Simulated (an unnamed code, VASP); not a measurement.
## TiNbB2: VASP beside the unnamed code

```
CELL_PARAMETERS angstrom
3.10046 0.00000 0.00000
0.00000 1.64839 4.33210
0.00000 -1.64839 4.33210
ATOMIC_POSITIONS crystal
Ti 0.00000 0.14451 0.14451
Nb 0.50000 0.85360 0.85360
B 0.50000 0.55841 0.55841
B 0.00000 0.44347 0.44347
```

The cell comes from a database or a generator and needn't be the stable form of this composition.

Alike in both runs: task relaxation of cell and atoms; functional LDA; k mesh 6 × 6 × 6; occupations gaussian, width 0.1 eV; no spin polarisation.

|  | VASP | unnamed code |
| --- | --- | --- |
| version | VASP 6.6.1 | unnamed code |
| potentials or method | VASP PAW LDA potentials, release 64 (Ti_sv, Nb_sv, B) | scalar-relativistic, plane waves, PAW |
| plane-wave cutoff (eV) | 600 | 420 |
| valence electrons in the cell | 31 | 31 |

The unnamed code gave:

| Quantity | Value |
| --- | --- |
| gap on the k mesh at the Fermi level, each at its own relaxed structure (eV) | none |
| relaxed volume (Å³/atom) | 10.58 |
| relaxed cell length with the largest relative difference (Å) | 3.066 |
| energy change over the relaxation (meV/atom) | -18 |

Q: What did VASP give for the same quantities?

A: gap on the k mesh at the Fermi level, each at its own relaxed structure (eV): none; relaxed volume (Å³/atom): 10.59; relaxed cell length with the largest relative difference (Å): 3.066; energy change over the relaxation (meV/atom): -17.

A gap of «none» marks a metal or a gap that the smearing closes.
